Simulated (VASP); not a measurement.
# Li2In (Cmcm) in VASP: a series of runs, part 2 of 2

VASP 6.6.1. Earlier steps stand in the parts before.

## 3. Single point, PBEsol

This run uses another cell than the first one, of 18.04 Å³/atom, 1.032 times its volume.

File INCAR:

```
SYSTEM = Li2In
PREC     = Accurate       ! precision mode
ENCUT    = 520            ! plane-wave cutoff, eV
EDIFF    = 1E-6           ! SCF threshold, eV
ISMEAR   = 1              ! smearing method
SIGMA    = 0.1            ! smearing width, eV
LREAL    = .FALSE.        ! projectors in reciprocal space
LASPH    = .TRUE.         ! aspherical terms in the spheres
NELM     = 100            ! most SCF steps
ALGO     = Normal         ! electronic algorithm
ISIF     = 2              ! what is computed and relaxed
LWAVE    = .FALSE.        ! write WAVECAR
LCHARG   = .FALSE.        ! write CHGCAR
GGA      = PS             ! functional
NBANDS   = 28             ! bands
```

File KPOINTS:

```
Automatic mesh
0
G
  6 6 5
  0 0 0
```

File POSCAR:

```
Li2In
1.0
    2.3308902637     -4.9960816674      0.0000000000
    2.3308902637      4.9960816674      0.0000000000
    0.0000000000      0.0000000000      4.6481029463
Li In
4 2
Direct
    0.2426500000      0.7573500000      0.7500000000
    0.7573500000      0.2426500000      0.2500000000
    0.5894500000      0.4105500000      0.7500000000
    0.4105500000      0.5894500000      0.2500000000
    0.9126900000      0.0873100000      0.7500000000
    0.0873100000      0.9126900000      0.2500000000
```

Potentials or basis: VASP PAW PBE potentials, release 64 (Li_sv, In_d).

Command:

```bash
$ cat potpaw_PBE.64/Li_sv/POTCAR potpaw_PBE.64/In_d/POTCAR > POTCAR
$ mpirun -np 1 vasp_std > vasp.out
```

OUTCAR:

```text
SYSTEM = Li2In
   PREC = Accurate
   ENCUT = 520
   EDIFF = 1E-6
   ISMEAR = 1
   LREAL = .FALSE.
   LASPH = .TRUE.
   NELM = 100
   ISIF = 2
   GGA = PS

 ion  position               nearest neighbor table
   1  0.243  0.757  0.750-   6 2.79   6 2.79   5 2.88   5 2.88   5 3.30
   2  0.757  0.243  0.250-   5 2.79   5 2.79   6 2.88   6 2.88   6 3.30
   3  0.589  0.411  0.750-   5 2.92   5 2.92   5 3.23   6 3.29   6 3.29   6 3.29   6 3.29
   4  0.411  0.589  0.250-   6 2.92   6 2.92   6 3.23   5 3.29   5 3.29   5 3.29   5 3.29
   5  0.913  0.087  0.750-   2 2.79   2 2.79   1 2.88   1 2.88   6 2.91   6 2.91   3 2.92   3 2.92
                             3 3.23   4 3.29   4 3.29   4 3.29   4 3.29   1 3.30
   6  0.087  0.913  0.250-   1 2.79   1 2.79   2 2.88   2 2.88   5 2.91   5 2.91   4 2.92   4 2.92
                             4 3.23   3 3.29   3 3.29   3 3.29   3 3.29   2 3.30

  LATTYP: Found a base centered orthorhombic cell.
 ALAT       =     4.6617805274
 B/A-ratio  =     2.1434220843
 C/A-ratio  =     0.9970660178

  Lattice vectors:

 A1 = (   2.3308902637,  -4.9960816674,   0.0000000000)
 A2 = (   2.3308902637,   4.9960816674,   0.0000000000)
 A3 = (   0.0000000000,   0.0000000000,   4.6481029463)

Analysis of symmetry for initial positions (statically):
=====================================================================
 Subroutine PRICEL returns:
 Original cell was already a primitive cell.

 Routine SETGRP: Setting up the symmetry group for a
 base centered orthorhombic supercell.

 Subroutine GETGRP returns: Found  8 space group operations
 (whereof  4 operations were pure point group operations)
 out of a pool of  8 trial point group operations.

The static configuration has the point symmetry C_2h.
 The point group associated with its full space group is D_2h.

Analysis of symmetry for dynamics (positions and initial velocities):
=====================================================================
 Subroutine PRICEL returns:
 Original cell was already a primitive cell.

 Routine SETGRP: Setting up the symmetry group for a
 base centered orthorhombic supercell.

 Subroutine GETGRP returns: Found  8 space group operations
 (whereof  4 operations were pure point group operations)
 out of a pool of  8 trial point group operations.

The dynamic configuration has the point symmetry C_2h.
 The point group associated with its full space group is D_2h.

 Subroutine INISYM returns: Found  8 space group operations
 (whereof  4 operations are pure point group operations),
 and found     1 'primitive' translations

----------------------------------------------------------------------------------------

                                     Primitive cell

  volume of cell :     108.2573

  direct lattice vectors                    reciprocal lattice vectors
     2.330890264 -4.996081667  0.000000000     0.214510313 -0.100078428  0.000000000
     2.330890264  4.996081667  0.000000000     0.214510313  0.100078428  0.000000000
     0.000000000  0.000000000  4.648102946     0.000000000  0.000000000  0.215141534

  length of vectors
     5.513064615  5.513064615  4.648102946     0.236707343  0.236707343  0.215141534

  position of ions in fractional coordinates (direct lattice)
[... 46 lines left out ...]
  0.333333  0.000000  0.000000      4.000000
  0.500000  0.000000  0.000000      2.000000
  0.166667  0.166667  0.000000      2.000000
  0.333333  0.166667  0.000000      4.000000
[... 16 lines left out ...]
  0.333333  0.333333  0.200000      4.000000
  0.500000  0.333333  0.200000      8.000000
 [... further k-points ...]
   k-points           NKPTS =     39   k-points in BZ     NKDIM =     39   number of bands    NBANDS=     28
   number of dos      NEDOS =    301   number of ions     NIONS =      6
   total plane-waves  NPLWV =  63504
   dimension x,y,z NGX =    42 NGY =   42 NGZ =   36
   dimension x,y,z NGXF=    84 NGYF=   84 NGZF=   72
   ions per type =               4   2
   NGX,Y,Z   is equivalent  to a cutoff of  12.67, 12.67, 12.88 a.u.
   NGXF,Y,Z  is equivalent  to a cutoff of  25.33, 25.33, 25.75 a.u.
 SYSTEM =  Li2In
   PREC   = accura    normal or accurate (medium, high low for compatibility)
   ISTART =      0    job   : 0-new  1-cont  2-samecut
   ICHARG =      2    charge: 1-file 2-atom 10-const
   ISPIN  =      1    spin polarized calculation?
   LNONCOLLINEAR =      F non collinear calculations
   LSORBIT =      F    spin-orbit coupling
   LASPH  =      T    aspherical Exc in radial PAW
   ENCUT  =  520.0 eV  38.22 Ry    6.18 a.u.  10.25 10.25  8.64*2*pi/ulx,y,z
   NELM   =    100;   NELMIN=  2; NELMDL= -5     # of ELM steps
   EDIFF  = 0.1E-05   stopping-criterion for ELM
   LREAL  =      F    real-space projection
   EDIFFG = 0.1E-04   stopping-criterion for IOM
   NSW    =      0    number of steps for IOM
   IBRION =     -1    ionic relax: 0-MD 1-quasi-New 2-CG
   NFREE  =      0    steps in history (QN), initial steepest desc. (CG)
   ISIF   =      2    stress and relaxation
   ISYM   =      2    0-nonsym 1-usesym 2-fastsym
   POTIM  = 0.5000    time-step for ionic-motion
   TEBEG  =    0.0;   TEEND  =   0.0 temperature during run
   PSTRESS=    0.0 pullay stress
   NELECT =      38.0000    total number of electrons
   NUPDOWN=      -1.0000    fix difference up-down
   EMIN   =  10.00;   EMAX   =-10.00  energy-range for DOS
   EFERMI =   0.00;   METHOD = LEGACY
   ISMEAR =     1;   SIGMA  =   0.10  broadening in eV -4-tet -1-fermi 0-gaus
   EFERMI_NEDOS =   21; number of points for ismear=-14 and -15
   IALGO  =     38    algorithm
   IMIX   =      4    mixing-type and parameters
     AMIX     =   0.40;   BMIX     =  1.00
     AMIX_MAG =   1.60;   BMIX_MAG =  1.00
  volume/ion in A,a.u.               =      18.04       121.76
  Fermi-wavevector in a.u.,A,eV,Ry     =   1.154827  2.182307 18.145081  1.333626
  Thomas-Fermi vector in A             =   2.291461
   LORBIT       =      0    0 simple, 1 ext, 2 COOP (PROOUT), +10 PAW based schemes
   GGA     = PS    functional components
   LHFCALC =     F    Hartree Fock is set to
   AEXX    =    0.0000 exact exchange contribution
   IVDW    =     0    specifies the selected vdW correction
   LEPSILON=     F    determine dielectric tensor
   LRPA    =     F    only Hartree local field effects (RPA)
 non-spin polarized calculation
 Methfessel and Paxton  Order N= 1 SIGMA  =   0.10
  energy-cutoff  :      520.00
  volume of cell :      108.26
 maximum number of plane-waves:      2934
 NGX is ok and might be reduce to    42
   NGX = 21   NGY = 21   NGZ = 17

 number of electron      37.9999986 magnetization

 Free energy of the ion-electron system (eV)
  ---------------------------------------------------
  ext. energy  EPLUGINS =         0.00000000
  ---------------------------------------------------
  free energy    TOTEN  =       -15.72823209 eV

  energy without entropy =      -15.72805782  energy(sigma->0) =      -15.72817400

 E-fermi :   4.3454     XC(G=0):  -9.1075

 val. band max:        4.3143408642   @ k =   0.5000   0.5000   0.4000
 cond. band min:       4.3690511247   @ k =   0.0000   0.0000   0.0000
 fundamental gap:      0.0547102605
 Fermi energy:         4.3454299466

 k-point     1 :       0.0000    0.0000    0.0000
  band No.  band energies     occupation
      1     -41.3572      2.00000
      2     -41.3456      2.00000
      3     -41.1235      2.00000
      4     -41.1187      2.00000
      5     -10.1269      2.00000
      6      -9.9788      2.00000
[... 733 lines left out ...]
     27      10.5891      0.00000
     28      11.7583      0.00000

 [... further k-points ...]

------------------------ aborting loop because EDIFF is reached ----------------------------------------

  FORCE on cell =-STRESS in cart. coord.  units (eV):
  Direction    XX          YY          ZZ          XY          YZ          ZX
  --------------------------------------------------------------------------------------
  -------------------------------------------------------------------------------------
  Total       -0.2043122      0.1947895     -0.0937369      0.0000000     -0.0000000      0.0000000
  in kB       -3.0237626      2.8828303     -1.3872791      0.0000000     -0.0000000      0.0000000
  external PRESSURE =      -0.5094038 kB  Pullay stress =       0.0000000 kB

 VOLUME and BASIS-vectors are now :
 -----------------------------------------------------------------------------
  energy-cutoff  :      520.00
  volume of cell :      108.26
      direct lattice vectors                 reciprocal lattice vectors
     2.330890264 -4.996081667  0.000000000     0.214510313 -0.100078428  0.000000000
     2.330890264  4.996081667  0.000000000     0.214510313  0.100078428  0.000000000
     0.000000000  0.000000000  4.648102946     0.000000000  0.000000000  0.215141534

 POSITION                                       TOTAL-FORCE (eV/Angst)
 -----------------------------------------------------------------------------------
      2.33089      2.57148      3.48608         0.000000     -0.020083      0.000000
      2.33089     -2.57148      1.16203         0.000000      0.020083      0.000000
      2.33089     -0.89380      3.48608         0.000000     -0.003518      0.000000
      2.33089      0.89380      1.16203         0.000000      0.003518      0.000000
      2.33089     -4.12367      3.48608         0.000000      0.115710     -0.000000
      2.33089      4.12367      1.16203         0.000000     -0.115710     -0.000000
 -----------------------------------------------------------------------------------
    total drift:                                0.000000      0.000000      0.000000

  FREE ENERGIE OF THE ION-ELECTRON SYSTEM (eV)
  ---------------------------------------------------
  free  energy   TOTEN  =       -15.7282320867 eV

  energy  without entropy=      -15.7280578170  energy(sigma->0) =      -15.72817400
```

Run time: 2.7 min. Hardware: 1 thread of Oxide Virtual Turin-like, shared host; peak memory 0.25 GiB.

What came out:

| Item | Value |
| --- | --- |
| Free energy | -15.7282 eV |
| Largest force | 0.116 eV/Å |
| Band gap on the k mesh | zero (band 19 reaches 5.63 eV, above the bottom of band 20 at 3.12 eV) |

Forces in eV/Å, atoms in the order of the input:
```
Li   0.000 -0.020  0.000
Li   0.000  0.020  0.000
Li   0.000 -0.004  0.000
Li   0.000  0.004  0.000
In   0.000  0.116  0.000
In   0.000 -0.116  0.000
```

Levels at points of the mesh, in eV from the Fermi level:
```csv
k point,band 15,band 16,band 17,band 18,band 19,band 20,band 21,band 22,band 23,band 24
"(0.00, 0.00, 0.00)",-7.64,-2.73,-1.37,-1.08,0.02,0.88,1.83,2.65,2.76,4.78
"(0.50, 0.00, 0.00)",-6.96,-4.00,-2.39,-1.40,0.06,1.78,1.92,2.00,3.81,4.33
"(0.50, 0.50, 0.00)",-7.12,-5.00,-1.27,-0.13,0.94,1.48,1.52,2.68,4.41,4.84
```

Caveat: the cutoff is under 1.25 times the usual one of these potentials, so pressure, stress and relaxed cells hold a basis-set (Pulay) error; the PAW data sets were made with another functional, which shifts forces and pressure a little; spin-orbit coupling is left out, which moves the levels of the heavy elements.

## 4. Single point, PBEsol

This run uses another cell than the first one, of 18.60 Å³/atom, 1.063 times its volume.

File INCAR:

```
  PREC = Accurate
  ENCUT = 520
  EDIFF = 1E-7
  ISMEAR = 1
  SIGMA = 0.1
  LREAL = False
  LASPH = True
  NELM = 100
  ALGO = Normal
  ISIF = 2
  LWAVE = False
  LCHARG = True
  GGA = PS
  LELF = True
  LVHAR = True
  NBANDS = 28
```

File KPOINTS:

```
regular mesh
0
Gamma
  6 6 5
```

POSCAR, as its differences from that of step 3:

```diff
@@ -2,5 +2,5 @@
 1.0
-    2.3308902637     -4.9960816674      0.0000000000
-    2.3308902637      4.9960816674      0.0000000000
-    0.0000000000      0.0000000000      4.6481029463
+    2.3544362035     -5.0465505547      0.0000000000
+    2.3544362035      5.0465505547      0.0000000000
+    0.0000000000      0.0000000000      4.6950566591
 Li In
```

Command:

```bash
$ cat potpaw_PBE.64/Li_sv/POTCAR potpaw_PBE.64/In_d/POTCAR > POTCAR
$ mpirun -np 1 vasp_std > vasp.out
```

It took 2.4 min on 1 thread of Oxide Virtual Turin-like, shared host; peak memory 0.25 GiB.

It converged, with:

```
Free energy            : -15.7202 eV
Largest force          : 0.064 eV/Å
Band gap on the k mesh : zero (band 19 reaches 5.34 eV, above the bottom of band 20 at 2.95 eV)
```

Forces on the atoms (eV/Å):
```
Li   0.000 -0.013  0.000
Li   0.000  0.013  0.000
Li   0.000  0.012  0.000
Li   0.000 -0.012  0.000
In   0.000  0.064  0.000
In   0.000 -0.064  0.000
```

Levels at points of the mesh, in eV from the Fermi level:
| k point | band 16 | band 17 | band 18 | band 19 | band 20 | band 21 | band 22 | band 23 |
| --- | --- | --- | --- | --- | --- | --- | --- | --- |
| (0.00, 0.00, 0.00) | -2.76 | -1.33 | -1.07 | 0.03 | 0.86 | 1.75 | 2.57 | 2.69 |
| (0.50, 0.00, 0.00) | -3.96 | -2.37 | -1.37 | 0.05 | 1.68 | 1.87 | 1.97 | 3.72 |
| (0.50, 0.50, 0.00) | -4.95 | -1.23 | -0.13 | 0.93 | 1.39 | 1.42 | 2.60 | 4.28 |

Caveat: the cutoff is under 1.25 times the usual one of these potentials, so pressure, stress and relaxed cells hold a basis-set (Pulay) error; the PAW data sets were made with another functional, which shifts forces and pressure a little; spin-orbit coupling is left out, which moves the levels of the heavy elements.

## 5. Summary

```csv
cell,gap on the mesh (eV),largest force (eV/Å)
"a = 5.456, b = 5.456, c = 4.600 Å, angles 90.0, 90.0, 130.0°, 6 atoms",none,0.18
"a = 5.513, b = 5.513, c = 4.648 Å, angles 90.0, 90.0, 130.0°, 6 atoms",none,0.12
"a = 5.569, b = 5.569, c = 4.695 Å, angles 90.0, 90.0, 130.0°, 6 atoms",none,0.06
```

Alike in all rows: task single point; level PBEsol; potentials or basis VASP PAW PBE potentials, release 64 (Li_sv, In_d); no spin polarisation; k mesh 6 × 6 × 5; cutoff (eV) 520; smearing methfessel-paxton 0.1 eV.

Caveats: the cutoff is under 1.25 times the usual one of these potentials, so pressure, stress and relaxed cells hold a basis-set (Pulay) error; the PAW data sets were made with another functional, which shifts forces and pressure a little; spin-orbit coupling is left out, which moves the levels of the heavy elements.

Total energies depend on the potentials used, so only differences within one code and one set of settings carry meaning.
